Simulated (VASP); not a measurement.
# LiBi2 (P6/mmm) in VASP: single point with PBE

Aim: the single point of LiBi2 with PBE.

All numbers are computed with VASP 6.6.1; they aren't measurements. Logs are shortened: lines on timing, memory, paths and dates and some standing lists are left out, and cuts for length are marked.

## 1. The cell of the first run

The structure is hexagonal, space group P6/mmm (No. 191). Conventional cell: a = 5.613 Å, b = 5.613 Å, c = 3.306 Å, α = 90.00°, β = 90.00°, γ = 120.00°. Within 4.3 Å of Li (site symmetry 6/mmm) lie 2 Li at 3.31 Å and 12 Bi at 3.64 Å. Within 4.3 Å of Bi (site symmetry -6m2) lie 5 Bi at 3.24 to 3.31 Å and 6 Li at 3.64 Å.

## 2. Single point, PBE

File INCAR:

```
SYSTEM = LiBi2
  PREC = Accurate
  ENCUT = 520
  EDIFF = 1E-7
  ISMEAR = 0
  SIGMA = 0.1
  LREAL = .FALSE.
  LASPH = .TRUE.
  NELM = 100
  ALGO = Normal
  ISIF = 2
  LWAVE = .FALSE.
  LCHARG = .TRUE.
  GGA = PE
  LELF = .TRUE.
  LVHAR = .TRUE.
  NBANDS = 24
```

File KPOINTS:

```
Automatic mesh
0
G
  6 6 6
  0 0 0
```

File POSCAR:

```
LiBi2
1.0
    5.6128225549      0.0000000000      0.0000000000
   -2.8064112775      4.8608469195      0.0000000000
    0.0000000000      0.0000000000      3.3056785990
Li Bi
1 2
Direct
    0.0000000000      0.0000000000      0.0000000000
    0.6666666667      0.3333333333      0.5000000000
    0.3333333333      0.6666666667      0.5000000000
```

Potentials or basis: VASP PAW PBE potentials, release 64 (Li_sv, Bi_d).

The run is started by

```console
$ cat potpaw_PBE.64/Li_sv/POTCAR potpaw_PBE.64/Bi_d/POTCAR > POTCAR
$ mpirun -np 1 vasp_std > vasp.out
```

OUTCAR:

```text
SYSTEM = LiBi2
   PREC = Accurate
   ENCUT = 520
   EDIFF = 1E-7
   ISMEAR = 0
   LREAL = .FALSE.
   LASPH = .TRUE.
   NELM = 100
   ISIF = 2
   GGA = PE

 ion  position               nearest neighbor table
   1  0.000  0.000  0.000-
   2  0.667  0.333  0.500-   3 3.24   3 3.24   3 3.24
   3  0.333  0.667  0.500-   2 3.24   2 3.24   2 3.24

  LATTYP: Found a hexagonal cell.
 ALAT       =     5.6128225549
 C/A-ratio  =     0.5889512035

  Lattice vectors:

 A1 = (   5.6128225549,   0.0000000000,   0.0000000000)
 A2 = (  -2.8064112775,   4.8608469195,   0.0000000000)
 A3 = (   0.0000000000,   0.0000000000,   3.3056785990)

Analysis of symmetry for initial positions (statically):
=====================================================================
 Subroutine PRICEL returns:
 Original cell was already a primitive cell.

 Routine SETGRP: Setting up the symmetry group for a
 hexagonal supercell.

 Subroutine GETGRP returns: Found 24 space group operations
 (whereof 24 operations were pure point group operations)
 out of a pool of 24 trial point group operations.

The static configuration has the point symmetry D_6h.

Analysis of symmetry for dynamics (positions and initial velocities):
=====================================================================
 Subroutine PRICEL returns:
 Original cell was already a primitive cell.

 Routine SETGRP: Setting up the symmetry group for a
 hexagonal supercell.

 Subroutine GETGRP returns: Found 24 space group operations
 (whereof 24 operations were pure point group operations)
 out of a pool of 24 trial point group operations.

The dynamic configuration has the point symmetry D_6h.

 Subroutine INISYM returns: Found 24 space group operations
 (whereof 24 operations are pure point group operations),
 and found     1 'primitive' translations

----------------------------------------------------------------------------------------

                                     Primitive cell

  volume of cell :      90.1891

  direct lattice vectors                    reciprocal lattice vectors
     5.612822555  0.000000000  0.000000000     0.178163480  0.102862733  0.000000000
    -2.806411278  4.860846920  0.000000000     0.000000000  0.205725466  0.000000000
     0.000000000  0.000000000  3.305678599     0.000000000  0.000000000  0.302509748

  length of vectors
     5.612822555  5.612822555  3.305678599     0.205725466  0.205725466  0.302509748

  position of ions in fractional coordinates (direct lattice)
     0.000000000  0.000000000  0.000000000
     0.666666667  0.333333333  0.500000000
     0.333333333  0.666666667  0.500000000

  ion indices of the primitive-cell ions
   primitive index   ion index
                 1           1
                 2           2
                 3           3

----------------------------------------------------------------------------------------

 KPOINTS: Automatic mesh

Automatic generation of k-mesh.
 Grid dimensions read from file:
 generate k-points for:    6    6    6

 Generating k-lattice:

  Cartesian coordinates                     Fractional coordinates (reciprocal lattice)
     0.029693913  0.017143789  0.000000000     0.166666667  0.000000000  0.000000000
     0.000000000  0.034287578  0.000000000     0.000000000  0.166666667  0.000000000
     0.000000000  0.000000000  0.050418291     0.000000000  0.000000000  0.166666667

  Length of vectors
     0.034287578  0.034287578  0.050418291

  Shift w.r.t. Gamma in fractional coordinates (k-lattice)
     0.000000000  0.000000000  0.000000000

 Subroutine IBZKPT returns following result:
 ===========================================

 Found     28 irreducible k-points:

 Following reciprocal coordinates:
            Coordinates               Weight
  0.000000  0.000000  0.000000      1.000000
  0.166667  0.000000  0.000000      6.000000
  0.333333 -0.000000  0.000000      6.000000
  0.500000 -0.000000  0.000000      3.000000
  0.166667  0.166667  0.000000      6.000000
  0.333333  0.166667  0.000000     12.000000
[... 16 lines left out ...]
  0.166667  0.000000  0.500000      6.000000
  0.333333 -0.000000  0.500000      6.000000
 [... further k-points ...]
   k-points           NKPTS =     28   k-points in BZ     NKDIM =     28   number of bands    NBANDS=     24
   number of dos      NEDOS =    301   number of ions     NIONS =      3
   total plane-waves  NPLWV =  49392
   dimension x,y,z NGX =    42 NGY =   42 NGZ =   28
   dimension x,y,z NGXF=    84 NGYF=   84 NGZF=   56
   ions per type =               1   2
   NGX,Y,Z   is equivalent  to a cutoff of  12.44, 12.44, 14.08 a.u.
   NGXF,Y,Z  is equivalent  to a cutoff of  24.88, 24.88, 28.16 a.u.
 SYSTEM =  LiBi2
   PREC   = accura    normal or accurate (medium, high low for compatibility)
   ISTART =      0    job   : 0-new  1-cont  2-samecut
   ICHARG =      2    charge: 1-file 2-atom 10-const
   ISPIN  =      1    spin polarized calculation?
   LNONCOLLINEAR =      F non collinear calculations
   LSORBIT =      F    spin-orbit coupling
   LASPH  =      T    aspherical Exc in radial PAW
   ENCUT  =  520.0 eV  38.22 Ry    6.18 a.u.  10.44 10.44  6.15*2*pi/ulx,y,z
   NELM   =    100;   NELMIN=  2; NELMDL= -5     # of ELM steps
   EDIFF  = 0.1E-06   stopping-criterion for ELM
   LREAL  =      F    real-space projection
   EDIFFG = 0.1E-05   stopping-criterion for IOM
   NSW    =      0    number of steps for IOM
   IBRION =     -1    ionic relax: 0-MD 1-quasi-New 2-CG
   NFREE  =      0    steps in history (QN), initial steepest desc. (CG)
   ISIF   =      2    stress and relaxation
   ISYM   =      2    0-nonsym 1-usesym 2-fastsym
   POTIM  = 0.5000    time-step for ionic-motion
   TEBEG  =    0.0;   TEEND  =   0.0 temperature during run
   PSTRESS=    0.0 pullay stress
   NELECT =      33.0000    total number of electrons
   NUPDOWN=      -1.0000    fix difference up-down
   EMIN   =  10.00;   EMAX   =-10.00  energy-range for DOS
   EFERMI =   0.00;   METHOD = LEGACY
   ISMEAR =     0;   SIGMA  =   0.10  broadening in eV -4-tet -1-fermi 0-gaus
   EFERMI_NEDOS =   21; number of points for ismear=-14 and -15
   IALGO  =     38    algorithm
   IMIX   =      4    mixing-type and parameters
     AMIX     =   0.40;   BMIX     =  1.00
     AMIX_MAG =   1.60;   BMIX_MAG =  1.00
  volume/ion in A,a.u.               =      30.06       202.88
  Fermi-wavevector in a.u.,A,eV,Ry     =   1.170923  2.212723 18.654400  1.371060
  Thomas-Fermi vector in A             =   2.307374
   LORBIT       =      0    0 simple, 1 ext, 2 COOP (PROOUT), +10 PAW based schemes
   GGA     = PE    functional components
   LHFCALC =     F    Hartree Fock is set to
   AEXX    =    0.0000 exact exchange contribution
   IVDW    =     0    specifies the selected vdW correction
   LEPSILON=     F    determine dielectric tensor
   LRPA    =     F    only Hartree local field effects (RPA)
 non-spin polarized calculation
 Gauss-broadening in eV      SIGMA  =   0.10
  energy-cutoff  :      520.00
  volume of cell :       90.19
 maximum number of plane-waves:      2472
 NGX is ok and might be reduce to    42
   NGX = 21   NGY = 21   NGZ = 13

 number of electron      33.0000008 magnetization

 Free energy of the ion-electron system (eV)
  ---------------------------------------------------
  ext. energy  EPLUGINS =         0.00000000
  ---------------------------------------------------
  free energy    TOTEN  =       -10.03048822 eV

  energy without entropy =      -10.01862118  energy(sigma->0) =      -10.02455470

 E-fermi :   5.4707     XC(G=0):  -9.0265

 val. band max:        5.4575371939   @ k =   0.3333  -0.0000   0.1667
 cond. band min:       5.4877121456   @ k =   0.3333   0.3333   0.3333
 fundamental gap:      0.0301749517
 Fermi energy:         5.4707484245

 k-point     1 :       0.0000    0.0000    0.0000
  band No.  band energies     occupation
      1     -42.2035      2.00000
      2     -17.5405      2.00000
      3     -17.4277      2.00000
      4     -17.4047      2.00000
      5     -17.4047      2.00000
      6     -17.3354      2.00000
[... 16 lines left out ...]
     23      13.1090      0.00000
     24      15.5628      0.00000

 k-point     2 :       0.1667    0.0000    0.0000
  band No.  band energies     occupation
      1     -42.2035      2.00000
      2     -17.5375      2.00000
      3     -17.4524      2.00000
      4     -17.4204      2.00000
      5     -17.3914      2.00000
      6     -17.3365      2.00000
[... 16 lines left out ...]
     23      12.7044      0.00000
     24      15.2153      0.00000

 k-point     3 :       0.3333   -0.0000    0.0000
  band No.  band energies     occupation
      1     -42.2035      2.00000
      2     -17.5284      2.00000
      3     -17.4846      2.00000
      4     -17.4434      2.00000
      5     -17.3840      2.00000
      6     -17.3387      2.00000
[... 16 lines left out ...]
     23      13.0780      0.00000
     24      14.3876      0.00000

 k-point     4 :       0.5000   -0.0000    0.0000
  band No.  band energies     occupation
      1     -42.2035      2.00000
      2     -17.5173      2.00000
      3     -17.5044      2.00000
      4     -17.4528      2.00000
      5     -17.3826      2.00000
      6     -17.3397      2.00000
[... 16 lines left out ...]
     23      13.4335      0.00000
     24      13.7061      0.00000

 k-point     5 :       0.1667    0.1667    0.0000
  band No.  band energies     occupation
      1     -42.2035      2.00000
      2     -17.5314      2.00000
      3     -17.4747      2.00000
      4     -17.4441      2.00000
      5     -17.3774      2.00000
      6     -17.3385      2.00000
[... 451 lines left out ...]
 k-point    22 :       0.0000    0.0000    0.5000
  band No.  band energies     occupation
      1     -42.2013      2.00000
      2     -17.4223      2.00000
      3     -17.4223      2.00000
      4     -17.3961      2.00000
      5     -17.3961      2.00000
      6     -17.3498      2.00000
[... 16 lines left out ...]
     23       9.7394      0.00000
     24       9.7394      0.00000

 k-point    23 :       0.1667    0.0000    0.5000
  band No.  band energies     occupation
      1     -42.2013      2.00000
      2     -17.4239      2.00000
      3     -17.4188      2.00000
      4     -17.4112      2.00000
      5     -17.4056      2.00000
      6     -17.3535      2.00000
[... 16 lines left out ...]
     23      10.4969      0.00000
     24      10.5866      0.00000

 k-point    24 :       0.3333   -0.0000    0.5000
  band No.  band energies     occupation
      1     -42.2013      2.00000
      2     -17.4336      2.00000
      3     -17.4269      2.00000
      4     -17.4237      2.00000
      5     -17.4103      2.00000
      6     -17.3625      2.00000
[... 16 lines left out ...]
     23      11.0936      0.00000
     24      11.9551      0.00000

 [... further k-points ...]
[... 5 lines left out ...]
  --------------------------------------------------------------------------------------
  -------------------------------------------------------------------------------------
  Total        0.9078411      0.9078411     -1.7556852     -0.0000000      0.0000000      0.0000000
  in kB       16.1274811     16.1274811    -31.1891359     -0.0000000      0.0000000      0.0000000
  external PRESSURE =       0.3552755 kB  Pullay stress =       0.0000000 kB

 VOLUME and BASIS-vectors are now :
 -----------------------------------------------------------------------------
  energy-cutoff  :      520.00
  volume of cell :       90.19
      direct lattice vectors                 reciprocal lattice vectors
     5.612822555  0.000000000  0.000000000     0.178163480  0.102862733  0.000000000
    -2.806411278  4.860846920  0.000000000     0.000000000  0.205725466  0.000000000
     0.000000000  0.000000000  3.305678599     0.000000000  0.000000000  0.302509748

 POSITION                                       TOTAL-FORCE (eV/Angst)
 -----------------------------------------------------------------------------------
      0.00000      0.00000      0.00000         0.000000      0.000000      0.000000
      2.80641      1.62028      1.65284        -0.000000     -0.000000      0.000000
     -0.00000      3.24056      1.65284         0.000000     -0.000000      0.000000
 -----------------------------------------------------------------------------------
    total drift:                                0.000000      0.000000     -0.000000

  FREE ENERGIE OF THE ION-ELECTRON SYSTEM (eV)
  ---------------------------------------------------
  free  energy   TOTEN  =       -10.0304882215 eV

  energy  without entropy=      -10.0186211795  energy(sigma->0) =      -10.02455470
```

Wall time 1.8 min (1 thread of AMD EPYC 9R45, shared host); peak memory 0.2 GiB.

Results:

```yaml
Free_energy: -10.0305 eV
Band_gap_on_the_k_mesh: zero (an odd number of electrons rules out a gap without spin polarisation)
```

Caveat: the cutoff is under 1.25 times the usual one of these potentials, so pressure, stress and relaxed cells hold a basis-set (Pulay) error; spin-orbit coupling is left out, which moves the levels of the heavy elements.
